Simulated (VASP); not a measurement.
# TiNCl: cell size against the level of theory, part 3 of 4

How close do the usual functionals, with and without dispersion, come to the cell of TiNCl? The start is a cell from a database of measured crystal structures.

VASP 6.6.1, plane waves and PAW; the level of theory is named at each step.

So far. Step 3 (Relaxation with PBEsol): It ends at 17.18 Å³/atom, +3.0 % from the start, with 0.01 GPa left. The conventional cell has a = 3.235, b = 3.926 and c = 8.116 Å. Step 4 (Relaxation with r2SCAN): It ends at 17.25 Å³/atom, +3.4 % from the start, with 0.03 GPa left. The conventional cell has a = 3.263, b = 3.937 and c = 8.053 Å.

## 5. Relaxation with r2SCAN + rVV10

This step: r2SCAN with rVV10; plane waves and PAW (Ti_sv, N, Cl) (VASP 6.6.1).

LUSE_VDW switches on a nonlocal correlation term for dispersion.

Contents of INCAR:

```
SYSTEM = TiNCl
PREC = Accurate
ENCUT = 560
EDIFF = 1E-06
NELM = 100
ISMEAR = -1
SIGMA = 0.05
LREAL = .FALSE.
ALGO = Normal
METAGGA = R2SCAN
LUSE_VDW = .TRUE.
IVDW_NL = 2
BPARAM = 11.95
CPARAM = 0.0093
LASPH = .TRUE.
NBANDS = 30
LORBIT = 11
LWAVE = .FALSE.
LCHARG = .FALSE.
KPAR = 4
IBRION = 2
NSW = 60
ISIF = 3
EDIFFG = -0.01
```

Contents of POSCAR:

```
TiNCl
1.0
    3.2580000000      0.0000000000      0.0000000000
    0.0000000000      3.9370000000      0.0000000000
    0.0000000000      0.0000000000      7.8030000000
Ti N Cl
2 2 2
Direct
    0.0000000000      0.5000000000      0.1000000000
    0.5000000000      0.0000000000      0.9000000000
    0.5000000000      0.5000000000      0.9500000000
    0.0000000000      0.0000000000      0.0500000000
    0.5000000000      0.5000000000      0.3300000000
    0.0000000000      0.0000000000      0.6700000000
```

Contents of KPOINTS:

```
Automatic mesh
0
Gamma
7 6 3
0 0 0
```

Potentials, in the order of the species: Ti_sv, N and Cl (PBE family, release 64).

Command:

```sh
mpirun -np 4 vasp_std
```

Output:

```text
[banner, memory and clock lines left out]
running    4 mpi-ranks, on    1 nodes
[...]
|                                                                             |
|               ----> ADVICE to this user running VASP <----                  |
|                                                                             |
|     You have switched on vdW-DFT.                                           |
|     This routine was written and supplied by Jiri Klimes. We recommend      |
|     that you carefully read and cite the following publications:            |
|       J. Klimes, D.R. Bowler, A. Michelides                                 |
|          J. Phys.: Cond Matt. 22 022201 (2010)                              |
|       J. Klimes, D.R. Bowler, A. Michelides                                 |
|          Phys. Rev. B. 83, 195131 (2011)                                    |
|     and references therein.                                                 |
|                                                                             |

[...]
4 F= -.66032578E+02 E0= -.66032575E+02  d E =-.916297E-03
   5 F= -.66032636E+02 E0= -.66032633E+02  d E =-.974198E-03
   6 F= -.66032886E+02 E0= -.66032883E+02  d E =-.250288E-03
   7 F= -.66032911E+02 E0= -.66032908E+02  d E =-.275602E-03
   8 F= -.66033086E+02 E0= -.66033083E+02  d E =-.174308E-03
   9 F= -.66033225E+02 E0= -.66033222E+02  d E =-.313634E-03
  10 F= -.66033227E+02 E0= -.66033225E+02  d E =-.316175E-03
  11 F= -.66033227E+02 E0= -.66033225E+02  d E =-.315981E-03
  12 F= -.66033260E+02 E0= -.66033257E+02  d E =-.327940E-04
  13 F= -.66033336E+02 E0= -.66033333E+02  d E =-.108581E-03
  14 F= -.66033383E+02 E0= -.66033380E+02  d E =-.155344E-03
  15 F= -.66033399E+02 E0= -.66033396E+02  d E =-.165262E-04
  16 F= -.66033447E+02 E0= -.66033444E+02  d E =-.639837E-04
  17 F= -.66033503E+02 E0= -.66033501E+02  d E =-.120633E-03
  18 F= -.66033472E+02 E0= -.66033469E+02  d E =-.890905E-04
  19 F= -.66033516E+02 E0= -.66033513E+02  d E =-.133006E-03
  20 F= -.66033514E+02 E0= -.66033512E+02  d E =-.131646E-03
  21 F= -.66033510E+02 E0= -.66033507E+02  d E =-.127599E-03
  22 F= -.66033545E+02 E0= -.66033543E+02  d E =-.352946E-04
  23 F= -.66033602E+02 E0= -.66033599E+02  d E =-.914251E-04
[...]
reached required accuracy - stopping structural energy minimisation
```

The job ended after 18 min (4 MPI ranks of AMD EPYC 9R45, shared host; peak memory 1.8 GiB; 72 min of CPU time).

OUTCAR, selected parts (step 5):

```text
  Total       -0.0353513     -0.0320369     -0.0247564      0.0000000      0.0000000      0.0000000
  in kB       -0.5680712     -0.5148115     -0.3978196      0.0000000      0.0000000      0.0000000
  external PRESSURE =      -0.4935675 kB  Pullay stress =       0.0000000 kB

 POSITION                                       TOTAL-FORCE (eV/Angst)
 -----------------------------------------------------------------------------------
      0.00000      1.96484      0.77572         0.000000      0.000000     -0.004822
      1.62854      0.00000      7.01412         0.000000      0.000000      0.004822
      1.62854      1.96484      7.41189         0.000000      0.000000     -0.009207
      0.00000      0.00000      0.37795         0.000000      0.000000      0.009207
      1.62854      1.96484      2.60256         0.000000      0.000000      0.000907
      0.00000      0.00000      5.18728         0.000000      0.000000     -0.000907
 -----------------------------------------------------------------------------------
    total drift:                                0.000000      0.000000     -0.000000

  FREE ENERGIE OF THE ION-ELECTRON SYSTEM (eV)
  ---------------------------------------------------
  free  energy   TOTEN  =       -66.0336015602 eV

  energy  without entropy=      -66.0335963757  energy(sigma->0) =      -66.03359897

[... 2 parts as in an earlier step ...]

[... 2 further parts left out ...]
[key lines of the parts left out:]
E-fermi :   4.0897
```

Step by step (22 of 23):

```csv
step,energy less that of the first step (eV),largest force (eV/Å),pressure (GPa),volume (Å³)
1,0.0000,0.4479,0.14,100.09
2,-0.0053,0.3777,0.11,100.29
3,-0.0115,0.0831,0.09,100.21
4,-0.0124,0.0414,-0.07,100.34
5,-0.0124,0.0261,-0.13,100.39
6,-0.0127,0.0271,0.05,100.23
7,-0.0127,0.0328,0.12,100.16
8,-0.0129,0.0280,0.08,100.16
9,-0.0130,0.0153,-0.04,100.15
10,-0.0130,0.0144,-0.02,100.15
11,-0.0130,0.0168,-0.01,100.15
13,-0.0131,0.0116,-0.06,100.10
14,-0.0132,0.0200,-0.14,100.03
15,-0.0132,0.0206,-0.12,100.00
16,-0.0132,0.0236,-0.08,99.93
17,-0.0133,0.0291,-0.01,99.79
18,-0.0133,0.0401,0.14,99.51
19,-0.0133,0.0329,0.07,99.69
20,-0.0133,0.0312,0.05,99.73
21,-0.0133,0.0303,0.02,99.76
22,-0.0133,0.0246,-0.01,99.75
23,-0.0134,0.0092,-0.05,99.70
```

```csv
"conventional cell, symmetrised",before,after,change
a (Å),3.258,3.257,-0.0 %
b (Å),3.937,3.930,-0.2 %
c (Å),7.803,7.790,-0.2 %
volume (Å³/atom),16.68,16.62,-0.4 %
```

The atoms that moved most (Å, as changes of fractional coordinates times the final cell):

```csv
atom,dx,dy,dz,length
Cl6,0.000,0.000,-0.032,0.032
Cl5,0.000,0.000,0.032,0.032
N3,0.000,0.000,0.012,0.012
N4,0.000,0.000,-0.012,0.012
```

Final coordinates:

```xyz
6
Lattice="3.2571 0.0000 0.0000 0.0000 3.9297 0.0000 0.0000 0.0000 7.7898" Properties=species:S:1:pos:R:3 pbc="T T T"
Ti    0.0000    1.9648    0.7757
Ti    1.6285    0.0000    7.0141
N     1.6285    1.9648    7.4119
N     0.0000    0.0000    0.3779
Cl    1.6285    1.9648    2.6026
Cl    0.0000    0.0000    5.1873
```

It ends at 16.62 Å³/atom, -0.4 % from the start, with -0.05 GPa left. The conventional cell has a = 3.257, b = 3.930 and c = 7.790 Å. Against plain r2SCAN, the dispersion term moves a by -0.2 %, b by -0.2 % and c by -3.3 %.

## 6. Relaxation with BLYP + D3(BJ)

This step: BLYP with D3(BJ); plane waves and PAW (Ti_sv, N, Cl) (VASP 6.6.1).

BLYP comes from molecular chemistry and underbinds dense solids. A dispersion term adds the long-range attraction that semilocal functionals lack. D3 with Becke-Johnson damping keeps a finite attraction at short range.

Contents of INCAR:

```
SYSTEM = TiNCl
PREC = Accurate
ENCUT = 560
EDIFF = 1E-06
NELM = 100
ISMEAR = -1
SIGMA = 0.05
LREAL = .FALSE.
ALGO = Normal
GGA = B5
ALDAX = 1
AGGAX = 1
AGGAC = 1
ALDAC = 0
IVDW = 12
VDW_S6 = 1
VDW_S8 = 2.6996
VDW_A1 = 0.4298
VDW_A2 = 4.2359
NBANDS = 30
LASPH = .TRUE.
LORBIT = 11
LWAVE = .FALSE.
LCHARG = .FALSE.
KPAR = 4
IBRION = 2
NSW = 60
ISIF = 3
EDIFFG = -0.01
```

POSCAR is that of step 5.

KPOINTS is that of step 5.

Command:

```sh
mpirun -np 4 vasp_std
```

Output:

```text
[banner, memory and clock lines left out]
running    4 mpi-ranks, on    1 nodes
[...]
[... a notice as in an earlier step ...]

 LDA part: xc-table for (Slater(with rela. corr.)+VWN5), standard interpolation
 POSCAR, INCAR and KPOINTS ok, starting setup
[...]
entering main loop
       N       E                     dE             d eps       ncg     rms          rms(c)
DAV:   1     0.624580108292E+03    0.62458E+03   -0.24440E+04  1920   0.178E+03
DAV:   2     0.499728708349E+02   -0.57461E+03   -0.55133E+03  1996   0.516E+02
DAV:   3    -0.504781033046E+02   -0.10045E+03   -0.97203E+02  3156   0.181E+02
DAV:   4    -0.574213705498E+02   -0.69433E+01   -0.69308E+01  2860   0.471E+01
[...]
DAV:  13    -0.423414684373E+02   -0.96763E-05   -0.15283E-04  2452   0.885E-02    0.321E-02
DAV:  14    -0.423414706557E+02   -0.22184E-05   -0.32526E-05  2740   0.457E-02    0.117E-02
DAV:  15    -0.423414699526E+02    0.70308E-06   -0.89418E-06  2304   0.208E-02
   1 F= -.45892563E+02 E0= -.45892535E+02  d E =-.458926E+02
[...]
4 F= -.45914534E+02 E0= -.45914508E+02  d E =-.376654E-02
   5 F= -.45919765E+02 E0= -.45919741E+02  d E =-.899737E-02
   6 F= -.45921605E+02 E0= -.45921582E+02  d E =-.183975E-02
   7 F= -.45925879E+02 E0= -.45925858E+02  d E =-.611375E-02
   8 F= -.45928852E+02 E0= -.45928834E+02  d E =-.908698E-02
   9 F= -.45931987E+02 E0= -.45931969E+02  d E =-.313471E-02
  10 F= -.45936567E+02 E0= -.45936551E+02  d E =-.771491E-02
  11 F= -.45936581E+02 E0= -.45936565E+02  d E =-.772929E-02
  12 F= -.45937847E+02 E0= -.45937829E+02  d E =-.126573E-02
  13 F= -.45938833E+02 E0= -.45938810E+02  d E =-.225205E-02
  14 F= -.45938986E+02 E0= -.45938964E+02  d E =-.240451E-02
  15 F= -.45939834E+02 E0= -.45939811E+02  d E =-.848149E-03
  16 F= -.45940283E+02 E0= -.45940258E+02  d E =-.129755E-02
  17 F= -.45940285E+02 E0= -.45940261E+02  d E =-.129964E-02
  18 F= -.45940505E+02 E0= -.45940481E+02  d E =-.219947E-03
  19 F= -.45940655E+02 E0= -.45940630E+02  d E =-.369499E-03
  20 F= -.45940733E+02 E0= -.45940709E+02  d E =-.783702E-04
  21 F= -.45940737E+02 E0= -.45940713E+02  d E =-.824570E-04
  22 F= -.45940764E+02 E0= -.45940739E+02  d E =-.263677E-04
  23 F= -.45940822E+02 E0= -.45940797E+02  d E =-.849055E-04
[...]
reached required accuracy - stopping structural energy minimisation
```

It took 6.8 min on 4 MPI ranks; peak memory 1.1 GiB; 27 min of CPU time.

Parts of OUTCAR (step 6):

```text
 Edisp (eV)   -3.65247

 Edisp (eV)   -3.65342

  Total       0.02446    -0.01803    -0.04708     0.00000     0.00000     0.00000
  in kB       0.40582    -0.29927    -0.78125     0.00000     0.00000     0.00000
  external pressure =       -0.22 kB  Pullay stress =        0.00 kB

 POSITION                                       TOTAL-FORCE (eV/Angst)
 -----------------------------------------------------------------------------------
      0.00000      1.96403      0.78125         0.000000      0.000000      0.005503
      1.63212      0.00000      6.74877         0.000000      0.000000     -0.005503
      1.63212      1.96403      7.14114         0.000000      0.000000     -0.003129
      0.00000      0.00000      0.38888         0.000000      0.000000      0.003129
      1.63212      1.96403      2.60999         0.000000      0.000000      0.006573
      0.00000      0.00000      4.92002         0.000000      0.000000     -0.006573
 -----------------------------------------------------------------------------------
    total drift:                                0.000000     -0.000000      0.000000

  FREE ENERGIE OF THE ION-ELECTRON SYSTEM (eV)
  ---------------------------------------------------
  free  energy   TOTEN  =       -45.9408223611 eV

  energy  without entropy=      -45.9407724616  energy(sigma->0) =      -45.94079741

[... 2 parts as in an earlier step ...]

[... 2 further parts left out ...]
[key lines of the parts left out:]
E-fermi :   4.8369
```

It ends at 16.09 Å³/atom, -3.5 % from the start, with -0.02 GPa left. The conventional cell has a = 3.264, b = 3.928 and c = 7.530 Å.

## 7. Relaxation with AM05

This step: AM05; plane waves and PAW (Ti_sv, N, Cl) (VASP 6.6.1).

AM05 is built from the electron gas and the surface model, and does well on lattice constants.

INCAR, as its differences from that of step 6:

```diff
@@ -9,12 +9,3 @@
 ALGO = Normal
-GGA = B5
-ALDAX = 1
-AGGAX = 1
-AGGAC = 1
-ALDAC = 0
-IVDW = 12
-VDW_S6 = 1
-VDW_S8 = 2.6996
-VDW_A1 = 0.4298
-VDW_A2 = 4.2359
+GGA = AM
 NBANDS = 30
```

POSCAR is that of step 6.

KPOINTS is that of step 6.

Command:

```sh
mpirun -np 4 vasp_std
```

Output:

```text
[... set-up lines as in an earlier step ...]
 entering main loop
       N       E                     dE             d eps       ncg     rms          rms(c)
DAV:   1     0.616312202050E+03    0.61631E+03   -0.24326E+04  1920   0.178E+03
DAV:   2     0.452976510209E+02   -0.57101E+03   -0.54815E+03  1996   0.515E+02
DAV:   3    -0.526854712102E+02   -0.97983E+02   -0.94601E+02  3198   0.179E+02
DAV:   4    -0.595359023650E+02   -0.68504E+01   -0.68369E+01  2860   0.465E+01
[...]
DAV:  14    -0.462677204280E+02   -0.59798E-05   -0.35272E-05  2758   0.482E-02    0.115E-02
DAV:  15    -0.462677278006E+02   -0.73726E-05   -0.17057E-05  1974   0.266E-02    0.328E-03
DAV:  16    -0.462677286275E+02   -0.82693E-06   -0.13636E-06  1134   0.959E-03
   1 F= -.46267729E+02 E0= -.46267659E+02  d E =-.462677E+02
[... from here on, the cycles between the ionic steps are left out ...]
   2 F= -.46275159E+02 E0= -.46275042E+02  d E =-.743033E-02
   3 F= -.46288401E+02 E0= -.46288309E+02  d E =-.206724E-01
   4 F= -.46291910E+02 E0= -.46291817E+02  d E =-.350917E-02
   5 F= -.46292181E+02 E0= -.46292087E+02  d E =-.378002E-02
   6 F= -.46295250E+02 E0= -.46295156E+02  d E =-.306890E-02
   7 F= -.46297928E+02 E0= -.46297834E+02  d E =-.574735E-02
   8 F= -.46299747E+02 E0= -.46299652E+02  d E =-.181875E-02
   9 F= -.46304827E+02 E0= -.46304732E+02  d E =-.689827E-02
  10 F= -.46313438E+02 E0= -.46313344E+02  d E =-.155098E-01
  11 F= -.46325253E+02 E0= -.46325160E+02  d E =-.273245E-01
  12 F= -.46332002E+02 E0= -.46331911E+02  d E =-.340734E-01
  13 F= -.46335569E+02 E0= -.46335470E+02  d E =-.356724E-02
  14 F= -.46335870E+02 E0= -.46335773E+02  d E =-.386816E-02
  15 F= -.46336478E+02 E0= -.46336385E+02  d E =-.608159E-03
  16 F= -.46336738E+02 E0= -.46336643E+02  d E =-.867607E-03
[...]
reached required accuracy - stopping structural energy minimisation
```

Elapsed: 3.4 min, on 4 MPI ranks; peak memory 1.1 GiB; 14 min of CPU time.

Parts of OUTCAR (step 7):

```text
  Total       -0.0469462     -0.0165500     -0.0341248      0.0000000      0.0000000      0.0000000
  in kB       -0.6720161     -0.2369071     -0.4884830      0.0000000      0.0000000      0.0000000
  external PRESSURE =      -0.4658021 kB  Pullay stress =       0.0000000 kB

 POSITION                                       TOTAL-FORCE (eV/Angst)
 -----------------------------------------------------------------------------------
      0.00000      1.96387      0.76071         0.000000      0.000000     -0.006810
      1.62040      0.00000      8.03227         0.000000      0.000000      0.006810
      1.62040      1.96387      8.41368         0.000000      0.000000     -0.008775
      0.00000      0.00000      0.37931         0.000000      0.000000      0.008775
      1.62040      1.96387      2.58446         0.000000      0.000000     -0.003718
      0.00000      0.00000      6.20853         0.000000      0.000000      0.003718
 -----------------------------------------------------------------------------------
    total drift:                                0.000000     -0.000000      0.000000

  FREE ENERGIE OF THE ION-ELECTRON SYSTEM (eV)
  ---------------------------------------------------
  free  energy   TOTEN  =       -46.3367376576 eV

  energy  without entropy=      -46.3365476225  energy(sigma->0) =      -46.33664264

[... 2 parts as in an earlier step ...]

[... 2 further parts left out ...]
[key lines of the parts left out:]
E-fermi :   2.9579
```

The bonds form layers, held to each other by dispersion, which AM05 lacks, so the spacing between them is unreliable. After so large a change of volume the plane waves of the start cell no longer fit, so the final stress carries a basis-set error.

It ends at 18.65 Å³/atom, +11.8 % from the start, with -0.05 GPa left. The conventional cell has a = 3.241, b = 3.928 and c = 8.793 Å.

[end of part 3 of 4]

[Lines on the potential files, build, host, timing and source positions are cut from VASP's logs without a mark.]

[Logs are printed without paths, hosts, clocks, repeated set-up lines and the standing remarks that a program may print on its own settings, such as how far it seeks lower states.]

[Hosts, paths, dates, database ids (printed as entryN), source tags and the programs' standing remarks are cut or masked in the printed files.]

[A measured line is paired with the nearest computed mode of its activity, which favours agreement.]

[In band tables of VASP the shares of atoms and orbitals are scaled to a sum of 1 inside the atoms' spheres.]
